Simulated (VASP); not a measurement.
# BeGa15N15 (a cell with a defect) in VASP: single point with PBE

Aim: the single point of BeGa15N15 (a cell with a defect) with PBE.

Program: VASP 6.6.1. These are calculated values, not measurements. Logs are shortened: lines on timing, memory, paths and dates and some standing lists are left out, and cuts for length are marked.

## 1. The cell of the first run

The cell holds a defect, 31 atoms: a = 6.437 Å, b = 6.437 Å, c = 10.487 Å, α = 90.00°, β = 90.00°, γ = 120.00°.

## 2. Single point, PBE, collinear spin

Input file INCAR:

```
PREC     = Accurate       # precision mode
ENCUT    = 520            # plane-wave cutoff, eV
EDIFF    = 1E-6           # SCF threshold, eV
ISMEAR   = 0              # smearing method
SIGMA    = 0.01           # smearing width, eV
LREAL    = Auto         
LASPH    = True           # aspherical terms in the spheres
NELM     = 200            # most SCF steps
ALGO     = Normal         # electronic algorithm
ISIF     = 2              # what is computed and relaxed
LWAVE    = False          # write WAVECAR
LCHARG   = False          # write CHGCAR
ISPIN    = 2              # spin polarisation
MAGMOM   = 0.04 0.01 0 0 0 0.09 0 0 0 0 0 0 0 0 0 0.05 0 0 0.07 0 0.01 0.07 0 0.03 0.01 0 0.03 0 0 0 0 # initial moments
LORBIT   = 11             # projections on sites
NUPDOWN  = 1.0            # fixed moment
GGA      = PE             # functional
NBANDS   = 161            # bands
NELECT   = 273.0        
GGA_COMPAT= False
```

Input file KPOINTS:

```
Automatic mesh
0
Gamma
  1 1 1
  0.25 0.25 0.25
```

Input file POSCAR:

```
BeGa15N15
1.0
    6.4372426918      0.0000000000      0.0000000000
   -3.2186213459      5.5748157015      0.0000000000
    0.0000000000      0.0000000000     10.4870679887
Ga N Be
15 15 1
Direct
    0.3248143225      0.1834916110      0.2660060035
    0.1739316379      0.3071973044      0.4836872669
    0.3436631195      0.1622278937      0.7416858815
    0.1619698031      0.3330481150      0.9975052656
    0.3265419807      0.6698319891      0.2508959853
    0.1524334645      0.8361257886      0.4990426414
    0.3341807454      0.6568493949      0.7463692538
    0.1641695526      0.8371859569      1.0014195572
    0.8224956718      0.1669720752      0.2537611326
    0.8377336559      0.1621456274      0.7424364032
    0.6611882788      0.3308167461      1.0001450832
    0.8241611790      0.6574997092      0.2564831693
    0.6610387065      0.8251898532      0.4978738960
    0.8331938318      0.6581098515      0.7474824534
    0.6641764620      0.8330589205      1.0002020322
    0.1530104046      0.3380316374      0.1841440155
    0.3321332854      0.1678418399      0.9342461087
    0.1732783594      0.3248324804      0.6814248955
    0.3257604072      0.6645420051      0.4390007487
    0.1608559729      0.8421519184      0.1926319485
    0.3313621642      0.6673357131      0.9378318680
    0.1679760058      0.8239732926      0.6915590397
    0.8214197224      0.1713479365      0.4423930070
    0.6540707105      0.3285091635      0.1882398223
    0.8294276458      0.1651669463      0.9339900857
    0.6772243536      0.3320726581      0.6747942315
    0.8095641144      0.6316244882      0.4434461669
    0.6623632061      0.8327793603      0.1898415438
    0.8300775875      0.6643941482      0.9382214432
    0.6678016941      0.8264558821      0.6880274874
    0.7445011728      0.3675621243      0.5123393668
```

Potentials or basis: VASP PAW PBE potentials, release 64 (Ga_d, N, Be).

Run with:

```
> cat potpaw_PBE.64/Ga_d/POTCAR potpaw_PBE.64/N/POTCAR potpaw_PBE.64/Be/POTCAR > POTCAR
> mpirun -np 1 vasp_std > vasp.out
```

OUTCAR:

```text
PREC = Accurate
   ENCUT = 520
   EDIFF = 1E-6
   ISMEAR = 0
   LREAL = Auto
   LASPH = True
   NELM = 200
   ISIF = 2
   ISPIN = 2
   LORBIT = 11
   NUPDOWN = 1.0
   GGA = PE
   NELECT = 273.0

 ion  position               nearest neighbor table
   1  0.325  0.183  0.266-  16 2.01  24 2.01  20 2.05   2 2.75
   2  0.174  0.307  0.484-  23 2.03  19 2.05  18 2.08   1 2.75
   3  0.344  0.162  0.742-  22 1.96  18 1.96  26 1.99  17 2.02
   4  0.162  0.333  0.998-  16 1.96  21 1.97  25 1.97  17 1.98
   5  0.327  0.670  0.251-  19 1.97  16 1.98  28 1.98  20 1.98
   6  0.152  0.836  0.499-  27 2.01  19 2.02  22 2.02
   7  0.334  0.657  0.746-  22 1.95  30 1.96  18 1.97  21 2.01
   8  0.164  0.837  0.001-  17 1.97  29 1.98  21 1.99  20 2.01
   9  0.822  0.167  0.254-  24 1.96  23 1.98  28 1.98  16 1.98
  10  0.838  0.162  0.742-  30 1.96  26 1.97  18 1.98  25 2.01
  11  0.661  0.331  0.000-  17 1.96  29 1.97  24 1.97  25 1.99
  12  0.824  0.657  0.256-  27 1.97  24 1.97  20 2.00  28 2.01
[... 16 lines left out ...]
  29  0.830  0.664  0.938-  11 1.97  15 1.98   8 1.98  14 2.00
  30  0.668  0.826  0.688-  10 1.96   7 1.96  14 1.96  13 1.99
  31  0.745  0.368  0.512-  27 1.70  23 1.73  26 1.74

  LATTYP: Found a hexagonal cell.
 ALAT       =     6.4372426918
 C/A-ratio  =     1.6291242215

  Lattice vectors:

 A1 = (   6.4372426918,   0.0000000000,   0.0000000000)
 A2 = (  -3.2186213459,   5.5748157015,   0.0000000000)
 A3 = (   0.0000000000,   0.0000000000,  10.4870679887)

Analysis of symmetry for initial positions (statically):
=====================================================================
 Subroutine PRICEL returns:
 Original cell was already a primitive cell.

 Routine SETGRP: Setting up the symmetry group for a
 hexagonal supercell.

 Subroutine GETGRP returns: Found  1 space group operations
 (whereof  1 operations were pure point group operations)
 out of a pool of 24 trial point group operations.

The static configuration has the point symmetry C_1 .

Analysis of symmetry for dynamics (positions and initial velocities):
=====================================================================
 Subroutine PRICEL returns:
 Original cell was already a primitive cell.

 Routine SETGRP: Setting up the symmetry group for a
 hexagonal supercell.

 Subroutine GETGRP returns: Found  1 space group operations
 (whereof  1 operations were pure point group operations)
 out of a pool of 24 trial point group operations.

The dynamic configuration has the point symmetry C_1 .

Analysis of structural, dynamic, and magnetic symmetry:
=====================================================================
 Subroutine PRICEL returns:
 Original cell was already a primitive cell.

 Routine SETGRP: Setting up the symmetry group for a
 hexagonal supercell.

 Subroutine GETGRP returns: Found  1 space group operations
 (whereof  1 operations were pure point group operations)
 out of a pool of 24 trial point group operations.

The overall configuration has the point symmetry C_1 .

 Subroutine INISYM returns: Found  1 space group operations
 (whereof  1 operations are pure point group operations),
 and found     1 'primitive' translations

----------------------------------------------------------------------------------------

                                     Primitive cell

  volume of cell :     376.3436

  direct lattice vectors                    reciprocal lattice vectors
     6.437242692  0.000000000  0.000000000     0.155346015  0.089689064  0.000000000
    -3.218621346  5.574815702  0.000000000     0.000000000  0.179378127  0.000000000
     0.000000000  0.000000000 10.487067989     0.000000000  0.000000000  0.095355537

  length of vectors
     6.437242692  6.437242692 10.487067989     0.179378127  0.179378127  0.095355537

  position of ions in fractional coordinates (direct lattice)
     0.324814323  0.183491611  0.266006004
     0.173931638  0.307197304  0.483687267
     0.343663120  0.162227894  0.741685881
[... 96 lines left out ...]
  0.500000 -0.250000  0.250000      2.000000
   k-points           NKPTS =      6   k-points in BZ     NKDIM =      6   number of bands    NBANDS=    161
   number of dos      NEDOS =    301   number of ions     NIONS =     31
   total plane-waves  NPLWV = 184320
   dimension x,y,z NGX =    48 NGY =   48 NGZ =   80
   dimension x,y,z NGXF=    96 NGYF=   96 NGZF=  160
   ions per type =              15  15   1
   NGX,Y,Z   is equivalent  to a cutoff of  12.40, 12.40, 12.68 a.u.
   NGXF,Y,Z  is equivalent  to a cutoff of  24.79, 24.79, 25.36 a.u.
 SYSTEM =  unknown system
   PREC   = accura    normal or accurate (medium, high low for compatibility)
   ISTART =      0    job   : 0-new  1-cont  2-samecut
   ICHARG =      2    charge: 1-file 2-atom 10-const
   ISPIN  =      2    spin polarized calculation?
   LNONCOLLINEAR =      F non collinear calculations
   LSORBIT =      F    spin-orbit coupling
   LASPH  =      T    aspherical Exc in radial PAW
   ENCUT  =  520.0 eV  38.22 Ry    6.18 a.u.  11.97 11.97 19.50*2*pi/ulx,y,z
   NELM   =    200;   NELMIN=  2; NELMDL= -5     # of ELM steps
   EDIFF  = 0.1E-05   stopping-criterion for ELM
   LREAL  =      T    real-space projection
   EDIFFG = 0.1E-04   stopping-criterion for IOM
   NSW    =      0    number of steps for IOM
   IBRION =     -1    ionic relax: 0-MD 1-quasi-New 2-CG
   NFREE  =      0    steps in history (QN), initial steepest desc. (CG)
   ISIF   =      2    stress and relaxation
   ISYM   =      2    0-nonsym 1-usesym 2-fastsym
   POTIM  = 0.5000    time-step for ionic-motion
   TEBEG  =    0.0;   TEEND  =   0.0 temperature during run
   PSTRESS=    0.0 pullay stress
   NELECT =     273.0000    total number of electrons
   NUPDOWN=       1.0000    fix difference up-down
   EMIN   =  10.00;   EMAX   =-10.00  energy-range for DOS
   EFERMI =   0.00;   METHOD = LEGACY
   ISMEAR =     0;   SIGMA  =   0.01  broadening in eV -4-tet -1-fermi 0-gaus
   EFERMI_NEDOS =   21; number of points for ismear=-14 and -15
   IALGO  =     38    algorithm
   IMIX   =      4    mixing-type and parameters
     AMIX     =   0.40;   BMIX     =  1.00
     AMIX_MAG =   1.60;   BMIX_MAG =  1.00
  volume/ion in A,a.u.               =      12.14        81.93
  Fermi-wavevector in a.u.,A,eV,Ry     =   1.470960  2.779711 29.439246  2.163724
  Thomas-Fermi vector in A             =   2.586154
   LORBIT       =     11    0 simple, 1 ext, 2 COOP (PROOUT), +10 PAW based schemes
   GGA     = PE    functional components
   LHFCALC =     F    Hartree Fock is set to
   AEXX    =    0.0000 exact exchange contribution
   IVDW    =     0    specifies the selected vdW correction
   LEPSILON=     F    determine dielectric tensor
   LRPA    =     F    only Hartree local field effects (RPA)
 spin polarized calculation
 Gauss-broadening in eV      SIGMA  =   0.01
  energy-cutoff  :      520.00
  volume of cell :      376.34
 maximum number of plane-waves:     10144
   NGX = 23   NGY = 23   NGZ = 39

 number of electron     273.0000012 magnetization       0.9999961

 Free energy of the ion-electron system (eV)
  ---------------------------------------------------
  ext. energy  EPLUGINS =         0.00000000
  ---------------------------------------------------
  free energy    TOTEN  =      -181.43636250 eV

  energy without entropy =     -181.43636250  energy(sigma->0) =     -181.43636250

 E-fermi :   4.8354     XC(G=0): -11.3282

 val. band max:        7.0830420873   @ k =   0.5000   0.2500   0.2500
 cond. band min:       7.0834533944   @ k =   0.2500   0.5000   0.2500
 fundamental gap:      0.0004113071
 Fermi energy:         7.1293403365

 spin component 1

 k-point     1 :       0.2500    0.2500    0.2500
  band No.  band energies     occupation
      1     -10.7037      1.00000
      2     -10.4960      1.00000
      3     -10.4664      1.00000
      4     -10.4165      1.00000
      5     -10.3372      1.00000
      6     -10.3251      1.00000
[... 895 lines left out ...]
    147      10.3055      0.00000
    148      10.3576      0.00000
 Fermi energy:         4.8354229037

 spin component 2

 k-point     1 :       0.2500    0.2500    0.2500
  band No.  band energies     occupation
      1     -10.6886      1.00000
      2     -10.4768      1.00000
      3     -10.4518      1.00000
      4     -10.4092      1.00000
      5     -10.3235      1.00000
      6     -10.2989      1.00000
[... 895 lines left out ...]
    147      10.3614      0.00000
    148      10.3888      0.00000
 [bands above 148 left out]

------------------------ aborting loop because EDIFF is reached ----------------------------------------

  FORCE on cell =-STRESS in cart. coord.  units (eV):
  Direction    XX          YY          ZZ          XY          YZ          ZX
  --------------------------------------------------------------------------------------
  -------------------------------------------------------------------------------------
  Total        1.7193964      0.4692675      2.3186370      3.1347672     -1.7387957      4.7869692
  in kB        7.3198489      1.9977749      9.8709479     13.3453938     -7.4024360     20.3791812
  external PRESSURE =       6.3961906 kB  Pullay stress =       0.0000000 kB

 VOLUME and BASIS-vectors are now :
 -----------------------------------------------------------------------------
  energy-cutoff  :      520.00
  volume of cell :      376.34
      direct lattice vectors                 reciprocal lattice vectors
     6.437242692  0.000000000  0.000000000     0.155346015  0.089689064  0.000000000
    -3.218621346  5.574815702  0.000000000     0.000000000  0.179378127  0.000000000
     0.000000000  0.000000000 10.487067989     0.000000000  0.000000000  0.095355537

 POSITION                                       TOTAL-FORCE (eV/Angst)
 -----------------------------------------------------------------------------------
      1.50032      1.02293      2.78962        -0.220116     -0.107658      0.010417
      0.13089      1.71257      5.07246        -0.012290      0.125599     -0.153369
      1.69009      0.90439      7.77811        -0.044067      0.033797     -0.027588
     -0.02932      1.85668     10.46091         0.051268     -0.021378      0.000727
     -0.05391      3.73419      2.63116        -0.062510      0.014486      0.106147
     -1.70992      4.66125      5.23349         0.414549      0.072890     -0.061175
[... 23 lines left out ...]
      1.63875      4.60734      7.21539         0.035031     -0.009099      0.008819
      3.60949      2.04909      5.37294         0.035116     -0.257017      0.147654
 -----------------------------------------------------------------------------------
    total drift:                                0.001942      0.009155     -0.003988

  FREE ENERGIE OF THE ION-ELECTRON SYSTEM (eV)
  ---------------------------------------------------
  free  energy   TOTEN  =      -181.4363624983 eV

  energy  without entropy=     -181.4363624983  energy(sigma->0) =     -181.43636250

 total charge

# of ion       s       p       d       tot
------------------------------------------
    1        0.848   0.754  10.072  11.673
    2        0.825   0.733  10.070  11.628
    3        0.794   0.844  10.154  11.792
    4        0.799   0.868  10.162  11.829
    5        0.798   0.860  10.157  11.815
    6        0.887   0.754  10.071  11.711
[... 23 lines left out ...]
   30        1.236   2.491   0.000   3.727
   31        0.430   0.684   0.000   1.114
--------------------------------------------------
tot         31.134  50.217 152.074 233.424

 magnetization (x)

# of ion       s       p       d       tot
------------------------------------------
    1        0.043   0.040   0.008   0.091
    2        0.021   0.024   0.014   0.060
    3       -0.001  -0.001   0.000  -0.002
    4        0.003   0.004   0.001   0.009
    5       -0.001  -0.001   0.000  -0.002
    6        0.131   0.093   0.001   0.225
[... 23 lines left out ...]
   30        0.000   0.002   0.000   0.002
   31        0.002   0.009   0.000   0.012
--------------------------------------------------
tot          0.256   0.361   0.028   0.645
```

Run time: 46 min. Hardware: 1 thread of AMD EPYC 7R13, shared host; peak memory 0.84 GiB.

Results:

```yaml
Free_energy: -181.4364 eV
Largest_force: 0.425 eV/Å
Net_moment: 1.00 μB per cell
Site_moments: Ga +0.09, +0.06, -0.00, +0.01, +0.23, +0.00 (each value once); N +0.04, +0.00, +0.01, +0.05, +0.02 (each value once); Be +0.01 μB
Valence_electrons_inside_the_program's_atomic_spheres: Ga 11.67, 11.63, 11.79, 11.83, 11.81, 11.71, 11.82, 11.78, 11.80, 11.77 (each value once); N 3.71, 3.69, 3.68, 3.72, 3.73 (each value once); Be 1.11
```

Forces on the atoms (eV/Å):
```
Ga  -0.220 -0.108  0.010
Ga  -0.012  0.126 -0.153
Ga  -0.044  0.034 -0.028
Ga   0.051 -0.021  0.001
Ga  -0.063  0.014  0.106
Ga   0.415  0.073 -0.061
Ga  -0.054  0.047 -0.033
Ga   0.068 -0.039 -0.017
Ga   0.015  0.020  0.118
Ga  -0.090  0.038 -0.019
Ga   0.041 -0.032 -0.031
Ga  -0.017  0.123 -0.146
Ga  -0.226  0.091  0.014
Ga  -0.022  0.044  0.017
Ga   0.050 -0.021 -0.020
N    0.014  0.000 -0.052
N    0.001 -0.020 -0.008
N    0.069 -0.006 -0.021
N   -0.027 -0.112  0.015
N   -0.001 -0.010 -0.028
N   -0.037 -0.009 -0.004
N   -0.076 -0.013  0.014
N    0.051  0.085 -0.001
N   -0.063  0.066  0.087
N   -0.019  0.008  0.048
N    0.016 -0.066  0.007
N    0.062 -0.002 -0.059
N    0.046 -0.046  0.033
N    0.002  0.004  0.053
N    0.035 -0.009  0.009
Be   0.035 -0.257  0.148
```

Caveat: the k points lie up to 1.13 Å⁻¹ apart; the cell carries a net charge on a neutralising background, which shifts energy and pressure; the cell is charged against a uniform background, so pressure and absolute levels hang on convention; the total moment is fixed, so each spin has its own Fermi level.
